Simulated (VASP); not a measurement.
# Si (P6_3/mmc) in VASP: a series of runs

One crystal, Si, is run at these levels: LDA; tasks: single point, relaxation of cell and atoms.

Everything below comes from runs of VASP 6.6.1. Logs are shortened: lines on timing, memory, paths and dates and some standing lists are left out, and cuts for length are marked.

### Step 1. The crystal as given

Symmetry: P6_3/mmc, No. 194, hexagonal system. Conventional cell: a = 3.802 Å, b = 3.802 Å, c = 6.289 Å, α = 90.00°, β = 90.00°, γ = 120.00°. Around Si (site symmetry 3m) lie 4 Si at 2.33 to 2.35 Å.

This isn't the form of Si at room conditions, which is diamond.

### Step 2. Single point, LDA

INCAR

```
ALGO     = Normal         # electronic algorithm
EDIFF    = 1E-6           # SCF threshold, eV
ENCUT    = 520            # plane-wave cutoff, eV
ISIF     = 2              # what is computed and relaxed
ISMEAR   = 0              # smearing method
LASPH    = T              # aspherical terms in the spheres
LCHARG   = T              # write CHGCAR
LELF     = T              # ELF
LREAL    = F              # projectors in reciprocal space
LVHAR    = T            
LWAVE    = F              # write WAVECAR
NBANDS   = 16             # bands
NELM     = 100            # most SCF steps
PREC     = Accurate       # precision mode
SIGMA    = 0.02           # smearing width, eV
```

KPOINTS

```
k-points
0
Gamma
  12 12 6
```

POSCAR

```
Si
1.0
    3.8019754794      0.0000000000      0.0000000000
   -1.9009877397      3.2926073497      0.0000000000
    0.0000000000      0.0000000000      6.2891202067
Si
4
Direct
    0.3333333333      0.6666666667      0.0630332922
    0.6666666667      0.3333333333      0.5630332922
    0.3333333333      0.6666666667      0.4369667078
    0.6666666667      0.3333333333      0.9369667078
```

Potentials or basis: VASP PAW LDA potentials, release 64 (Si).

On the command line:

```bash
$ cat potpaw_LDA.64/Si/POTCAR > POTCAR
$ mpirun -np 1 vasp_std > vasp.out
```

OUTCAR:

```text
EDIFF = 1E-6
   ENCUT = 520
   ISIF = 2
   ISMEAR = 0
   LASPH = T
   LREAL = F
   NELM = 100
   PREC = Accurate

 ion  position               nearest neighbor table
   1  0.333  0.667  0.063-   4 2.33   4 2.33   4 2.33   3 2.35
   2  0.667  0.333  0.563-   3 2.33   3 2.33   3 2.33   4 2.35
   3  0.333  0.667  0.437-   2 2.33   2 2.33   2 2.33   1 2.35
   4  0.667  0.333  0.937-   1 2.33   1 2.33   1 2.33   2 2.35

  LATTYP: Found a hexagonal cell.
 ALAT       =     3.8019754794
 C/A-ratio  =     1.6541716907

  Lattice vectors:

 A1 = (   3.8019754794,   0.0000000000,   0.0000000000)
 A2 = (  -1.9009877397,   3.2926073497,   0.0000000000)
 A3 = (   0.0000000000,   0.0000000000,   6.2891202067)

Analysis of symmetry for initial positions (statically):
=====================================================================
 Subroutine PRICEL returns:
 Original cell was already a primitive cell.

 Routine SETGRP: Setting up the symmetry group for a
 hexagonal supercell.

 Subroutine GETGRP returns: Found 24 space group operations
 (whereof 12 operations were pure point group operations)
 out of a pool of 24 trial point group operations.

The static configuration has the point symmetry D_3d.
 The point group associated with its full space group is D_6h.

Analysis of symmetry for dynamics (positions and initial velocities):
=====================================================================
 Subroutine PRICEL returns:
 Original cell was already a primitive cell.

 Routine SETGRP: Setting up the symmetry group for a
 hexagonal supercell.

 Subroutine GETGRP returns: Found 24 space group operations
 (whereof 12 operations were pure point group operations)
 out of a pool of 24 trial point group operations.

The dynamic configuration has the point symmetry D_3d.
 The point group associated with its full space group is D_6h.

 Subroutine INISYM returns: Found 24 space group operations
 (whereof 12 operations are pure point group operations),
 and found     1 'primitive' translations

----------------------------------------------------------------------------------------

                                     Primitive cell

  volume of cell :      78.7298

  direct lattice vectors                    reciprocal lattice vectors
     3.801975479  0.000000000  0.000000000     0.263021160  0.151855337  0.000000000
    -1.900987740  3.292607350  0.000000000     0.000000000  0.303710675  0.000000000
     0.000000000  0.000000000  6.289120207     0.000000000  0.000000000  0.159004752

  length of vectors
     3.801975479  3.801975479  6.289120207     0.303710675  0.303710675  0.159004752

  position of ions in fractional coordinates (direct lattice)
     0.333333333  0.666666667  0.063033292
     0.666666667  0.333333333  0.563033292
     0.333333333  0.666666667  0.436966708
     0.666666667  0.333333333  0.936966708

  ion indices of the primitive-cell ions
   primitive index   ion index
                 1           1
                 2           2
                 3           3
                 4           4

----------------------------------------------------------------------------------------

 KPOINTS: k-points

Automatic generation of k-mesh.
 Grid dimensions read from file:
 generate k-points for:   12   12    6

 Generating k-lattice:

  Cartesian coordinates                     Fractional coordinates (reciprocal lattice)
     0.021918430  0.012654611  0.000000000     0.083333333  0.000000000  0.000000000
     0.000000000  0.025309223  0.000000000     0.000000000  0.083333333  0.000000000
     0.000000000  0.000000000  0.026500792     0.000000000  0.000000000  0.166666667

  Length of vectors
     0.025309223  0.025309223  0.026500792

  Shift w.r.t. Gamma in fractional coordinates (k-lattice)
     0.000000000  0.000000000  0.000000000

 Subroutine IBZKPT returns following result:
 ===========================================

 Found     76 irreducible k-points:

 Following reciprocal coordinates:
            Coordinates               Weight
  0.000000  0.000000  0.000000      1.000000
  0.083333 -0.000000  0.000000      6.000000
  0.166667 -0.000000  0.000000      6.000000
  0.250000 -0.000000  0.000000      6.000000
  0.333333 -0.000000  0.000000      6.000000
  0.416667 -0.000000  0.000000      6.000000
[... 16 lines left out ...]
  0.250000 -0.000000  0.166667     12.000000
  0.333333 -0.000000  0.166667     12.000000
 [... further k-points ...]
   k-points           NKPTS =     76   k-points in BZ     NKDIM =     76   number of bands    NBANDS=     16
   number of dos      NEDOS =    301   number of ions     NIONS =      4
   total plane-waves  NPLWV =  37632
   dimension x,y,z NGX =    28 NGY =   28 NGZ =   48
   dimension x,y,z NGXF=    56 NGYF=   56 NGZF=   96
   ions per type =               4
   NGX,Y,Z   is equivalent  to a cutoff of  12.24, 12.24, 12.69 a.u.
   NGXF,Y,Z  is equivalent  to a cutoff of  24.49, 24.49, 25.38 a.u.
 SYSTEM =  unknown system
   PREC   = accura    normal or accurate (medium, high low for compatibility)
   ISTART =      0    job   : 0-new  1-cont  2-samecut
   ICHARG =      2    charge: 1-file 2-atom 10-const
   ISPIN  =      1    spin polarized calculation?
   LNONCOLLINEAR =      F non collinear calculations
   LSORBIT =      F    spin-orbit coupling
   LASPH  =      T    aspherical Exc in radial PAW
   ENCUT  =  520.0 eV  38.22 Ry    6.18 a.u.   7.07  7.07 11.69*2*pi/ulx,y,z
   NELM   =    100;   NELMIN=  2; NELMDL= -5     # of ELM steps
   EDIFF  = 0.1E-05   stopping-criterion for ELM
   LREAL  =      F    real-space projection
   EDIFFG = 0.1E-04   stopping-criterion for IOM
   NSW    =      0    number of steps for IOM
   IBRION =     -1    ionic relax: 0-MD 1-quasi-New 2-CG
   NFREE  =      0    steps in history (QN), initial steepest desc. (CG)
   ISIF   =      2    stress and relaxation
   ISYM   =      2    0-nonsym 1-usesym 2-fastsym
   POTIM  = 0.5000    time-step for ionic-motion
   TEBEG  =    0.0;   TEEND  =   0.0 temperature during run
   PSTRESS=    0.0 pullay stress
   NELECT =      16.0000    total number of electrons
   NUPDOWN=      -1.0000    fix difference up-down
   EMIN   =  10.00;   EMAX   =-10.00  energy-range for DOS
   EFERMI =   0.00;   METHOD = LEGACY
   ISMEAR =     0;   SIGMA  =   0.02  broadening in eV -4-tet -1-fermi 0-gaus
   EFERMI_NEDOS =   21; number of points for ismear=-14 and -15
   IALGO  =     38    algorithm
   IMIX   =      4    mixing-type and parameters
     AMIX     =   0.40;   BMIX     =  1.00
     AMIX_MAG =   1.60;   BMIX_MAG =  1.00
  volume/ion in A,a.u.               =      19.68       132.82
  Fermi-wavevector in a.u.,A,eV,Ry     =   0.962502  1.818866 12.604582  0.926411
  Thomas-Fermi vector in A             =   2.091967
   LORBIT       =      0    0 simple, 1 ext, 2 COOP (PROOUT), +10 PAW based schemes
   GGA     = CA    functional components
   LHFCALC =     F    Hartree Fock is set to
   AEXX    =    0.0000 exact exchange contribution
   IVDW    =     0    specifies the selected vdW correction
   LEPSILON=     F    determine dielectric tensor
   LRPA    =     F    only Hartree local field effects (RPA)
 non-spin polarized calculation
 Gauss-broadening in eV      SIGMA  =   0.02
  energy-cutoff  :      520.00
  volume of cell :       78.73
 maximum number of plane-waves:      2138
   NGX = 15   NGY = 15   NGZ = 23

 number of electron      15.9999998 magnetization

 Free energy of the ion-electron system (eV)
  ---------------------------------------------------
  ext. energy  EPLUGINS =         0.00000000
  ---------------------------------------------------
  free energy    TOTEN  =       -23.80035091 eV

  energy without entropy =      -23.80035091  energy(sigma->0) =      -23.80035091

 E-fermi :   6.3291     XC(G=0):  -9.6660

 val. band max:        6.2091159362   @ k =   0.0000   0.0000   0.0000
 cond. band min:       6.4782507415   @ k =   0.5000  -0.0000   0.0000
 fundamental gap:      0.2691348053
 Fermi energy:         6.3290829422

 k-point     1 :       0.0000    0.0000    0.0000
  band No.  band energies     occupation
      1      -6.1445      2.00000
      2      -3.8041      2.00000
      3      -1.1450      2.00000
      4       4.6646      2.00000
      5       4.6646      2.00000
      6       5.8406      2.00000
[... 8 lines left out ...]
     15      10.3634      0.00000
     16      12.1002      0.00000

 k-point     2 :       0.0833   -0.0000    0.0000
  band No.  band energies     occupation
      1      -6.0620      2.00000
      2      -3.7202      2.00000
      3      -1.0975      2.00000
      4       3.9559      2.00000
      5       4.4888      2.00000
      6       5.5859      2.00000
[... 8 lines left out ...]
     15      10.6800      0.00000
     16      11.5603      0.00000

 k-point     3 :       0.1667   -0.0000    0.0000
  band No.  band energies     occupation
      1      -5.8166      2.00000
      2      -3.4702      2.00000
      3      -0.9811      2.00000
      4       2.7382      2.00000
      5       4.1012      2.00000
      6       4.3503      2.00000
[... 8 lines left out ...]
     15      11.5123      0.00000
     16      11.8153      0.00000

 k-point     4 :       0.2500   -0.0000    0.0000
  band No.  band energies     occupation
      1      -5.4158      2.00000
      2      -3.0603      2.00000
      3      -0.9185      2.00000
      4       1.6668      2.00000
      5       3.0253      2.00000
      6       3.6950      2.00000
[... 8 lines left out ...]
     15      12.2114      0.00000
     16      12.6760      0.00000

 k-point     5 :       0.3333   -0.0000    0.0000
  band No.  band energies     occupation
      1      -4.8793      2.00000
      2      -2.5076      2.00000
      3      -1.2186      2.00000
      4       1.1591      2.00000
      5       1.7742      2.00000
      6       3.3681      2.00000
[... 8 lines left out ...]
     15      13.1501      0.00000
     16      13.2898      0.00000

 k-point     6 :       0.4167   -0.0000    0.0000
  band No.  band energies     occupation
      1      -4.2722      2.00000
      2      -1.9006      2.00000
      3      -1.8721      2.00000
      4       0.7066      2.00000
      5       1.2604      2.00000
      6       3.1612      2.00000
[... 8 lines left out ...]
     15      12.7269      0.00000
     16      14.0690      0.00000
[... 267 lines left out ...]
 k-point    21 :       0.0833   -0.0000    0.1667
  band No.  band energies     occupation
      1      -5.9708      2.00000
      2      -4.0573      2.00000
      3      -0.5924      2.00000
      4       4.0352      2.00000
      5       4.5605      2.00000
      6       4.8056      2.00000
[... 8 lines left out ...]
     15      10.6242      0.00000
     16      11.9510      0.00000

 k-point    22 :       0.1667   -0.0000    0.1667
  band No.  band energies     occupation
      1      -5.7256      2.00000
      2      -3.8123      2.00000
      3      -0.4857      2.00000
      4       2.8354      2.00000
      5       3.9274      2.00000
      6       4.1746      2.00000
[... 8 lines left out ...]
     15      11.2999      0.00000
     16      11.8936      0.00000

 k-point    23 :       0.2500   -0.0000    0.1667
  band No.  band energies     occupation
      1      -5.3254      2.00000
      2      -3.4140      2.00000
      3      -0.4692      2.00000
      4       1.8198      2.00000
      5       2.6840      2.00000
      6       3.7695      2.00000
[... 8 lines left out ...]
     15      12.2769      0.00000
     16      12.5276      0.00000

 k-point    24 :       0.3333   -0.0000    0.1667
  band No.  band energies     occupation
      1      -4.7902      2.00000
      2      -2.8918      2.00000
      3      -0.8775      2.00000
      4       1.4064      2.00000
      5       1.5052      2.00000
      6       3.4433      2.00000
[... 8 lines left out ...]
     15      13.3320      0.00000
     16      13.3799      0.00000

 [... further k-points ...]
[... 5 lines left out ...]
  --------------------------------------------------------------------------------------
  -------------------------------------------------------------------------------------
  Total        0.0263929      0.0263929      0.0291909      0.0000000      0.0000000      0.0000000
  in kB        0.5371043      0.5371043      0.5940438      0.0000000      0.0000000      0.0000000
  external PRESSURE =       0.5560842 kB  Pullay stress =       0.0000000 kB

 VOLUME and BASIS-vectors are now :
 -----------------------------------------------------------------------------
  energy-cutoff  :      520.00
  volume of cell :       78.73
      direct lattice vectors                 reciprocal lattice vectors
     3.801975479  0.000000000  0.000000000     0.263021160  0.151855337  0.000000000
    -1.900987740  3.292607350  0.000000000     0.000000000  0.303710675  0.000000000
     0.000000000  0.000000000  6.289120207     0.000000000  0.000000000  0.159004752

 POSITION                                       TOTAL-FORCE (eV/Angst)
 -----------------------------------------------------------------------------------
     -0.00000      2.19507      0.39642        -0.000000      0.000000      0.001237
      1.90099      1.09754      3.54098         0.000000     -0.000000      0.001237
     -0.00000      2.19507      2.74814         0.000000      0.000000     -0.001237
      1.90099      1.09754      5.89270         0.000000     -0.000000     -0.001237
 -----------------------------------------------------------------------------------
    total drift:                               -0.000000      0.000000     -0.000000

  FREE ENERGIE OF THE ION-ELECTRON SYSTEM (eV)
  ---------------------------------------------------
  free  energy   TOTEN  =       -23.8003509067 eV

  energy  without entropy=      -23.8003509067  energy(sigma->0) =      -23.80035091
```

It took 41 s on 1 thread of Intel Xeon 6975P-C (Granite Rapids), shared host; peak memory 0.18 GiB.

What came out:

```yaml
Free_energy: -23.8004 eV
Pressure: 0.1 GPa
Band_gap_on_the_k_mesh: 0.27 eV, indirect (least direct gap 1.00 eV)
```

A k mesh can miss the band edges. Expect the measured gap to be larger: semilocal functionals such as LDA lack the derivative discontinuity.

### Step 3. Relaxation of cell and atoms, LDA

This run uses another cell than the first one, of 20.13 Å³/atom, 1.023 times its volume.

INCAR

```
  PREC = Accurate
  ENCUT = 600
  EDIFF = 1E-6
  ISMEAR = 0
  SIGMA = 0.02
  LREAL = F
  LASPH = T
  NELM = 100
  ALGO = Normal
  ISIF = 3
  LWAVE = F
  LCHARG = F
  GGA = CA
  IBRION = 2
  NSW = 100
  EDIFFG = -0.005
```

KPOINTS

```
regular mesh
0
Gamma
  12 12 6
```

POSCAR

```
Si
1.0
    3.8313174605      0.0000000000      0.0000000000
   -1.9156587303      3.3180182508      0.0000000000
    0.0000000000      0.0000000000      6.3326220002
Si
4
Direct
    0.3333333300      0.6666666700      0.0630095000
    0.6666666700      0.3333333300      0.5630095000
    0.3333333300      0.6666666700      0.4369905000
    0.6666666700      0.3333333300      0.9369905000
```

Potentials or basis: VASP PAW LDA potentials, release 64 (Si).

On the command line:

```bash
$ cat potpaw_LDA.64/Si/POTCAR > POTCAR
$ mpirun -np 1 vasp_std > vasp.out
```

Run time: 1.7 min. Hardware: 1 thread of Intel Xeon 6975P-C (Granite Rapids), shared host; peak memory 0.23 GiB.

Results (log left out):

- Free energy: -23.8008 eV
- Relaxed volume: 19.70 Å³/atom
- Relaxed cell: a = 3.803 Å, b = 3.803 Å, c = 6.290 Å, α = 90.00°, β = 90.00°, γ = 120.00°
- Space group after relaxing (to 0.05 Å): P6_3/mmc (No. 194)
- Energy gained by relaxing: 2.7 meV/atom
- Ionic steps: 6
- Pressure after relaxing: 0.0 GPa
- Band gap on the k mesh: 0.27 eV, indirect (least direct gap 0.99 eV)

The path:
```csv
step,energy change (eV),largest force (eV/Å),pressure (GPa),volume (Å³)
1,0.0000,0.0126,-2.00,80.50
2,-0.0056,0.0281,1.49,77.62
3,-0.0109,0.0107,0.00,78.78
4,-0.0109,0.0112,0.04,78.75
5,-0.0110,0.0018,-0.02,78.80
6,-0.0110,0.0013,-0.02,78.79
```

Final structure:
```cif
data_structure
_symmetry_space_group_name_H-M 'P 1'
_symmetry_Int_Tables_number 1
_cell_length_a 3.8033
_cell_length_b 3.8033
_cell_length_c 6.2895
_cell_angle_alpha 90.000
_cell_angle_beta 90.000
_cell_angle_gamma 120.000
_cell_volume 78.79
loop_
_atom_site_label
_atom_site_type_symbol
_atom_site_fract_x
_atom_site_fract_y
_atom_site_fract_z
_atom_site_occupancy
Si1 Si 0.33333 0.66667 0.06301 1
Si2 Si 0.66667 0.33333 0.56301 1
Si3 Si 0.33333 0.66667 0.43699 1
Si4 Si 0.66667 0.33333 0.93699 1
```

Levels at points of the mesh, in eV from the valence-band top:
```tsv
k point	band 4	band 5	band 6	band 7	band 8	band 9	band 10	band 11	band 12
(0.00, 0.00, 0.00)	-1.54	-1.54	-0.37	0.00	0.00	0.99	1.95	1.95	2.30
(0.50, 0.00, 0.00)	-6.04	-4.78	-3.12	-3.10	-1.46	0.27	2.29	2.87	3.05
(0.00, 0.00, 0.50)	-4.30	-0.94	-0.94	-0.94	-0.94	1.78	1.78	2.94	2.94
(0.50, 0.00, 0.50)	-7.36	-2.50	-2.50	-2.47	-2.47	0.81	0.81	1.55	1.55
```

A k mesh can miss the band edges.
